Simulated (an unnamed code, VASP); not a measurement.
# P: VASP beside the unnamed code, part 2 of 2

One calculation is typed for both programs; each brings its own data sets. How far apart do they land? The cell is taken from a series of runs on this material, whose earlier steps may have relaxed, scaled, displaced or heated it; both programs get it as it stands.

VASP 6.6.1 and the unnamed code.

So far: The structure; the unnamed code: zone-centre phonons, PBEsol with D3(BJ).

## (3) VASP: zone-centre phonons, PBEsol with D3(BJ)

Level of this step: PBEsol with D3(BJ); plane waves and PAW (P) (VASP).

The same cell, functional, mesh and smearing now go to VASP, with its own data sets.

Lines of VASP's logs that name or quote its potential files are left out.

INCAR

```
SYSTEM = P
PREC = Accurate
ENCUT = 500
EDIFF = 1E-08
NELM = 120
ISMEAR = 1
SIGMA = 0.2
LREAL = .FALSE.
ALGO = Normal
GGA = PS
IVDW = 12
NBANDS = 16
LORBIT = 11
LWAVE = .FALSE.
LCHARG = .FALSE.
ISIF = 2
IBRION = 6
NFREE = 2
POTIM = 0.015
NSW = 1
LASPH = .TRUE.
GGA_COMPAT = .FALSE.
KPAR = 2
```

POSCAR

```
P
1.0
    1.6772808806     -4.8802082799      0.0000000000
    1.6772808806      4.8802082799      0.0000000000
    0.0000000000      0.0000000000      3.7167974246
P
4
Direct
    0.8870782046      0.1129217954      0.0516459393
    0.6129217954      0.3870782046      0.5516459393
    0.1129217954      0.8870782046      0.9483540607
    0.3870782046      0.6129217954      0.4483540607
```

KPOINTS

```
Automatic mesh
0
Gamma
12 12 12
0 0 0
```

Potentials, in the order of the species: P (PBE family, release 64).

The run is started by

```
mpirun -np 2 vasp_std
```

Numbers of over 12 decimals in the logs are rounded to 6 here.

The program printed:

```text
[banner, memory and clock lines left out]
running    2 mpi-ranks, on    1 nodes
 distrk:  each k-point on    1 cores,    2 groups
 distr:  one band on    1 cores,    1 groups

 POSCAR found type information on POSCAR P
 POSCAR found :  1 types and       4 ions
|                                                                             |
|               ----> ADVICE to this user running VASP <----                  |
|                                                                             |
|     You enforced a specific xc type in the INCAR file but a different       |
|     [... a line on the potential file left out ...]
|     I HOPE YOU KNOW WHAT YOU ARE DOING!                                     |
|                                                                             |

 LDA part: xc-table for (Slater+PW92), standard interpolation
 POSCAR, INCAR and KPOINTS ok, starting setup
 FFT: planning ... GRIDC
 FFT: planning ... GRID_SOFT
 FFT: planning ... GRID
 WAVECAR not read
 entering main loop
       N       E                     dE             d eps       ncg     rms          rms(c)
DAV:   1     0.512310744990E+02    0.51231E+02   -0.85585E+03  9632   0.106E+03
DAV:   2    -0.202334031732E+02   -0.71464E+02   -0.69137E+02 13160   0.161E+02
DAV:   3    -0.229999988433E+02   -0.27666E+01   -0.27460E+01 13144   0.329E+01
DAV:   4    -0.230223140777E+02   -0.22315E-01   -0.22309E-01 11936   0.358E+00
DAV:   5    -0.230225979678E+02   -0.28389E-03   -0.28387E-03 13344   0.365E-01    0.107E+01
DAV:   6    -0.229182220337E+02    0.10438E+00   -0.59520E-02 11632   0.149E+00    0.624E+00
DAV:   7    -0.228744835249E+02    0.43739E-01   -0.84935E-02 12824   0.177E+00    0.299E-01
DAV:   8    -0.228739378611E+02    0.54566E-03   -0.10432E-02 11440   0.672E-01    0.210E-01
DAV:   9    -0.228739013129E+02    0.36548E-04   -0.52342E-04 13368   0.140E-01    0.105E-01
DAV:  10    -0.228738812849E+02    0.20028E-04   -0.66215E-05 12424   0.469E-02    0.470E-02
DAV:  11    -0.228738823005E+02   -0.10156E-05   -0.10659E-05 13056   0.215E-02    0.726E-03
DAV:  12    -0.228738824088E+02   -0.10829E-06   -0.53003E-07 11960   0.462E-03    0.390E-03
DAV:  13    -0.228738823467E+02    0.62089E-07   -0.76826E-08 12400   0.187E-03    0.133E-03
DAV:  14    -0.228738823538E+02   -0.71318E-08   -0.38810E-09  6520   0.403E-04
   1 F= -.24361016E+02 E0= -.24361273E+02  d E =0.771755E-03
[...]
2 F= -.24360004E+02 E0= -.24360263E+02  d E =0.778939E-03
[...]
3 F= -.24360004E+02 E0= -.24360263E+02  d E =0.778928E-03
[...]
4 F= -.24359672E+02 E0= -.24359952E+02  d E =0.840345E-03
[...]
5 F= -.24360481E+02 E0= -.24360729E+02  d E =0.743561E-03
[...]
6 F= -.24360270E+02 E0= -.24360519E+02  d E =0.747835E-03
 Finite differences progress:
  Degree of freedom:   3/  3
  Displacement:        1/  2
  Total:               5/  6
 bond charge predicted
       N       E                     dE             d eps       ncg     rms          rms(c)
DAV:   1    -0.228708381020E+02    0.22674E-02   -0.35056E-01 15504   0.330E+00    0.337E-01
DAV:   2    -0.228723155056E+02   -0.14774E-02   -0.17205E-02 22048   0.842E-01    0.851E-02
DAV:   3    -0.228722620735E+02    0.53432E-04   -0.21988E-04 17920   0.103E-01    0.502E-02
DAV:   4    -0.228722488182E+02    0.13255E-04   -0.49844E-05 21032   0.420E-02    0.229E-02
DAV:   5    -0.228722486351E+02    0.18313E-06   -0.52042E-06 19176   0.142E-02    0.112E-02
DAV:   6    -0.228722485260E+02    0.10912E-06   -0.50316E-07 20896   0.420E-03    0.292E-03
DAV:   7    -0.228722485710E+02   -0.45070E-07   -0.11478E-07 19888   0.192E-03    0.562E-04
DAV:   8    -0.228722485791E+02   -0.80199E-08   -0.82609E-09 10752   0.574E-04
   7 F= -.24359353E+02 E0= -.24359620E+02  d E =0.798374E-03
 Finite differences progress:
  Degree of freedom:   3/  3
  Displacement:        2/  2
  Total:               6/  6
```

From OUTCAR (step 3):

```text
ion  position               nearest neighbor table
   1  0.887  0.113  0.052-   4 2.23   4 2.23   3 2.24   4 2.80   4 2.80
   2  0.613  0.387  0.552-   3 2.23   3 2.23   4 2.24   3 2.80   3 2.80
   3  0.113  0.887  0.948-   2 2.23   2 2.23   1 2.24   2 2.80   2 2.80
   4  0.387  0.613  0.448-   1 2.23   1 2.23   2 2.24   1 2.80   1 2.80

  LATTYP: Found a base centered orthorhombic cell.
 ALAT       =     3.3545617612
 B/A-ratio  =     2.9095951288
 C/A-ratio  =     1.1079830062

 Subroutine GETGRP returns: Found  8 space group operations
 (whereof  4 operations were pure point group operations)

The static configuration has the point symmetry C_2h.
 The point group associated with its full space group is D_2h.

 Found    301 irreducible k-points:

   k-points           NKPTS =    301   k-points in BZ     NKDIM =    301   number of bands    NBANDS=     16

   dimension x,y,z NGX =    40 NGY =   40 NGZ =   28
   dimension x,y,z NGXF=    80 NGYF=   80 NGZF=   56

   ENCUT  =  500.0 eV  36.75 Ry    6.06 a.u.   9.41  9.41  6.78*2*pi/ulx,y,z

   NELECT =      20.0000    total number of electrons

 k-points in reciprocal lattice and weights: Automatic mesh
   0.00000000  0.00000000  0.00000000       0.001
   0.08333333 -0.00000000  0.00000000       0.002
   0.16666667  0.00000000  0.00000000       0.002
   0.25000000 -0.00000000  0.00000000       0.002
   0.33333333 -0.00000000  0.00000000       0.002
   0.41666667 -0.00000000  0.00000000       0.002
   0.50000000 -0.00000000  0.00000000       0.001
   0.08333333  0.08333333  0.00000000       0.001
   0.16666667  0.08333333  0.00000000       0.002
[...]
15      14.1385      0.00000
    ...

 k-point     3 :       0.1667    0.0000    0.0000
  band No.  band energies     occupation
    ...
      6       3.8902      2.00000
      7       4.2768      2.00000
      8       6.6097      2.00000
      9       7.3289      2.00000
     10       8.5169      2.00072
     11      11.5312     -0.00000
     12      11.9724     -0.00000
     13      12.1397     -0.00000
     14      12.2631     -0.00000
     15      13.1341      0.00000
    ...

 k-point     4 :       0.2500   -0.0000    0.0000
  band No.  band energies     occupation
    ...
      6       4.3377      2.00000
      7       4.3729      2.00000
      8       6.7861      2.00000
      9       7.4264      2.00000
     10       8.3997      2.00003
     11      10.9054     -0.00000
     12      11.4589     -0.00000
     13      11.7747     -0.00000
     14      12.3351     -0.00000
     15      12.9827     -0.00000
    ...

 k-point     5 :       0.3333   -0.0000    0.0000
  band No.  band energies     occupation
    ...
      6       4.6817      2.00000
      7       4.9420      2.00000
      8       6.9752      2.00000
      9       7.3311      2.00000
     10       7.6687      2.00000
     11       9.8882     -0.00000
     12      10.8360     -0.00000
     13      11.2586     -0.00000
     14      11.4825     -0.00000
     15      12.7977     -0.00000
    ...

 Edisp (eV)   -1.48710

  Total       0.64321     0.71858     0.58666     0.00000     0.06410     0.00000
  in kB      16.93644    18.92096    15.44739     0.00000     1.68782     0.00000
  external pressure =       17.10 kB  Pullay stress =        0.00 kB

  energy-cutoff  :      500.00
  volume of cell :       60.85
      direct lattice vectors                 reciprocal lattice vectors
     1.677280881 -4.880208280  0.000000000     0.298101532 -0.102454644  0.000000000
     1.677280881  4.880208280  0.000000000     0.298101532  0.102454644  0.000000000
     0.000000000  0.000000000  3.716797425     0.000000000  0.000000000  0.269048830

 POSITION                                       TOTAL-FORCE (eV/Angst)
 -----------------------------------------------------------------------------------
      1.67728     -3.77804      0.17696         0.000000     -0.024695      0.188697
      1.67728     -1.10216      2.05036         0.000000      0.021973     -0.001540
      1.67728      3.77804      3.52484         0.000000      0.025008     -0.030445
      1.67728      1.10216      1.66644         0.000000     -0.022286     -0.156712
 -----------------------------------------------------------------------------------
    total drift:                                0.000000     -0.000012     -0.000025

  FREE ENERGIE OF THE ION-ELECTRON SYSTEM (eV)
  ---------------------------------------------------
  free  energy   TOTEN  =       -24.3593534244 eV

  energy  without entropy=      -24.3601517981  energy(sigma->0) =      -24.35961955

 Eigenvectors and eigenvalues of the dynamical matrix
 ----------------------------------------------------

   1 f  =   13.009178 THz    81.739073 2PiTHz  433.939455 cm-1    53.801611 meV
             X         Y         Z           dx          dy          dz
      1.677281 -3.778045  0.191957    -0.000000    0.000013   -0.500000
      1.677281 -1.102164  2.050356     0.000000    0.000013    0.500000
      1.677281  3.778045  3.524840    -0.000000    0.000013   -0.500000
      1.677281  1.102164  1.666441     0.000000    0.000013    0.500000

   2 f  =   12.399731 THz    77.909810 2PiTHz  413.610520 cm-1    51.281146 meV
             X         Y         Z           dx          dy          dz
      1.677281 -3.778045  0.191957     0.000000    0.445071    0.227841
      1.677281 -1.102164  2.050356     0.000000   -0.445071    0.227841
      1.677281  3.778045  3.524840    -0.000000   -0.445071   -0.227841
      1.677281  1.102164  1.666441    -0.000000    0.445071   -0.227841

   3 f  =   11.525682 THz    72.417994 2PiTHz  384.455358 cm-1    47.666368 meV
             X         Y         Z           dx          dy          dz
      1.677281 -3.778045  0.191957     0.500000   -0.000000   -0.000000
      1.677281 -1.102164  2.050356    -0.500000   -0.000000   -0.000000
      1.677281  3.778045  3.524840     0.500000    0.000000    0.000000
      1.677281  1.102164  1.666441    -0.500000    0.000000    0.000000

   4 f  =   11.385457 THz    71.536938 2PiTHz  379.777976 cm-1    47.086447 meV
             X         Y         Z           dx          dy          dz
      1.677281 -3.778045  0.191957     0.000000    0.227841   -0.445071
      1.677281 -1.102164  2.050356     0.000000   -0.227841   -0.445071
      1.677281  3.778045  3.524840    -0.000000   -0.227841    0.445071
      1.677281  1.102164  1.666441    -0.000000    0.227841    0.445071

   5 f  =   11.279561 THz    70.871574 2PiTHz  376.245665 cm-1    46.648496 meV
             X         Y         Z           dx          dy          dz
      1.677281 -3.778045  0.191957     0.500000   -0.000000    0.000000
      1.677281 -1.102164  2.050356     0.500000    0.000000    0.000000
      1.677281  3.778045  3.524840    -0.500000    0.000000   -0.000000
      1.677281  1.102164  1.666441    -0.500000   -0.000000   -0.000000

   6 f  =   10.595984 THz    66.576529 2PiTHz  353.443972 cm-1    43.821448 meV
             X         Y         Z           dx          dy          dz
      1.677281 -3.778045  0.191957    -0.000000    0.499654   -0.018590
      1.677281 -1.102164  2.050356    -0.000000    0.499654    0.018590
      1.677281  3.778045  3.524840     0.000000   -0.499654    0.018590
      1.677281  1.102164  1.666441     0.000000   -0.499654   -0.018590

   7 f  =    5.819831 THz    36.567077 2PiTHz  194.128671 cm-1    24.068877 meV
             X         Y         Z           dx          dy          dz
      1.677281 -3.778045  0.191957    -0.000000    0.018590    0.499654
      1.677281 -1.102164  2.050356    -0.000000    0.018590   -0.499654
      1.677281  3.778045  3.524840    -0.000000   -0.018590   -0.499654
      1.677281  1.102164  1.666441    -0.000000   -0.018590    0.499654

   8 f  =    4.956081 THz    31.139975 2PiTHz  165.317064 cm-1    20.496694 meV
             X         Y         Z           dx          dy          dz
      1.677281 -3.778045  0.191957    -0.500000    0.000000   -0.000000
      1.677281 -1.102164  2.050356     0.500000   -0.000000   -0.000000
      1.677281  3.778045  3.524840     0.500000    0.000000   -0.000000
      1.677281  1.102164  1.666441    -0.500000   -0.000000   -0.000000

   9 f  =    1.642538 THz    10.320370 2PiTHz   54.789169 cm-1     6.792988 meV
             X         Y         Z           dx          dy          dz
      1.677281 -3.778045  0.191957    -0.000000    0.500000    0.000097
      1.677281 -1.102164  2.050356    -0.000000   -0.500000    0.000097
      1.677281  3.778045  3.524840    -0.000000    0.500000    0.000097
      1.677281  1.102164  1.666441    -0.000000   -0.500000    0.000097

  10 f/i=    0.000000 THz     0.000001 2PiTHz    0.000005 cm-1     0.000001 meV
             X         Y         Z           dx          dy          dz
      1.677281 -3.778045  0.191957     0.500000    0.000000    0.000000
      1.677281 -1.102164  2.050356     0.500000    0.000000    0.000000
      1.677281  3.778045  3.524840     0.500000    0.000000    0.000000
      1.677281  1.102164  1.666441     0.500000    0.000000    0.000000

  11 f/i=    0.000318 THz     0.001997 2PiTHz    0.010601 cm-1     0.001314 meV
             X         Y         Z           dx          dy          dz
      1.677281 -3.778045  0.191957    -0.000000   -0.000097    0.500000
      1.677281 -1.102164  2.050356    -0.000000    0.000097    0.500000
      1.677281  3.778045  3.524840    -0.000000   -0.000097    0.500000
      1.677281  1.102164  1.666441    -0.000000    0.000097    0.500000

  12 f/i=    0.000330 THz     0.002076 2PiTHz    0.011020 cm-1     0.001366 meV
             X         Y         Z           dx          dy          dz
      1.677281 -3.778045  0.191957     0.000000   -0.500000   -0.000012
      1.677281 -1.102164  2.050356     0.000000   -0.500000    0.000013
      1.677281  3.778045  3.524840     0.000000   -0.500000   -0.000012
      1.677281  1.102164  1.666441     0.000000   -0.500000    0.000013

 ELASTIC MODULI CONTR FROM IONIC RELAXATION (kBar)
 Direction    XX          YY          ZZ          XY          YZ          ZX
 --------------------------------------------------------------------------------
 XX        -338.1409   -142.3727   -549.5493      0.0000      0.0000      0.0000
 YY        -142.3727  -1192.8424   -163.6956      0.0000      0.0000      0.0000
 ZZ        -549.5493   -163.6956   -897.1764      0.0000      0.0000      0.0000
 XY           0.0000      0.0000      0.0000   -479.4503      0.0000     -0.0000
 YZ           0.0000      0.0000      0.0000      0.0000   -450.8669      0.0000
 ZX           0.0000      0.0000      0.0000     -0.0000      0.0000   -425.0362
 --------------------------------------------------------------------------------

 total charge
# of ion       s       p       d       tot
------------------------------------------
    1        1.085   1.361   0.000   2.446
    2        1.085   1.361   0.000   2.446
    3        1.085   1.361   0.000   2.446
    4        1.085   1.361   0.000   2.446
--------------------------------------------------
tot          4.340   5.442   0.000   9.782

[... 1 further part left out ...]
```

CONTCAR:

```
P
   1.00000000000000
     1.6772808805999999   -4.8802082798999997    0.0000000000000000
     1.6772808805999999    4.8802082798999997    0.0000000000000000
     0.0000000000000000    0.0000000000000000    3.7167974246000002
  P
     4
Direct
     0.8870782046000018    0.1129217953999985    0.0476102068436886
     0.6129217953999984    0.3870782046000016    0.5516459393000019
     0.1129217953999984    0.8870782046000016    0.9483540606999981
     0.3870782046000016    0.6129217953999984    0.4483540606999981
```

The last energy, forces, stress and levels in OUTCAR belong to the last displaced cell, not to the cell of POSCAR. The PAW data sets were made with PBE, which is usual practice but a small mismatch for other functionals.

Levels, forces or a CONTCAR printed for this step are those of its last displaced cell, not of the structure at rest.

## (4) Side by side

Known differences besides the potentials themselves: the cutoff is 420 eV in the unnamed code and 500 eV in VASP; the unnamed code makes its cores anew for this functional, VASP keeps those of its PBE data sets; the unnamed code takes the dispersion share of the force constants at frozen C6 weights, VASP differentiates the full forces; VASP uses finite displacements, the unnamed code perturbation theory. Total energies have different zeros and are not compared.

Both answers:

| quantity | unnamed code | VASP | difference |
| --- | --- | --- | --- |
| optical mode 1 (cm⁻¹) | 53.8 | 54.8 | -1.81 % |
| optical mode 2 (cm⁻¹) | 163.9 | 165.3 | -0.87 % |
| optical mode 3 (cm⁻¹) | 193.3 | 194.1 | -0.44 % |
| optical mode 4 (cm⁻¹) | 352.4 | 353.4 | -0.31 % |
| optical mode 5 (cm⁻¹) | 376.6 | 376.2 | +0.10 % |
| optical mode 6 (cm⁻¹) | 379.0 | 379.8 | -0.21 % |
| optical mode 7 (cm⁻¹) | 384.8 | 384.5 | +0.08 % |
| optical mode 8 (cm⁻¹) | 414.4 | 413.6 | +0.19 % |
| optical mode 9 (cm⁻¹) | 434.0 | 433.9 | +0.02 % |

Modes are paired by rising frequency, not by their patterns, so a pair may set unlike modes beside each other; they are those without the splitting of longitudinal modes.

## (5) Results

| Item | Value |
| --- | --- |
| r.m.s. difference of the optical zone-centre modes, each program's sorted by frequency (zone-centre phonons, PBEsol with D3(BJ)) | 0.85 cm⁻¹ |
| difference in optical mode 1 (zone-centre phonons, PBEsol with D3(BJ)) | -1.8 % |

**Reading.** The r.m.s. difference of the optical zone-centre modes, each program's sorted by frequency is 0.85 cm⁻¹ (zone-centre phonons, PBEsol with D3(BJ)). Among the rows given in per cent, the largest difference of the zone-centre phonons, PBEsol with D3(BJ) pair is in optical mode 1, -1.8 %. Such differences can come from data sets, numerical settings and the points named under the comparisons, not from the functional's error against experiment.

[Lines on the potential files, build, host, timing and source positions are cut from VASP's logs without a mark.]

[Logs are printed without paths, hosts, clocks, repeated set-up lines and the standing remarks that a program may print on its own settings, such as how far it seeks lower states.]

[Hosts, paths, dates, database ids (printed as entryN), source tags and the programs' standing remarks are cut or masked in the printed files.]

[VASP runs that did not converge can be left out without a line of their own.]
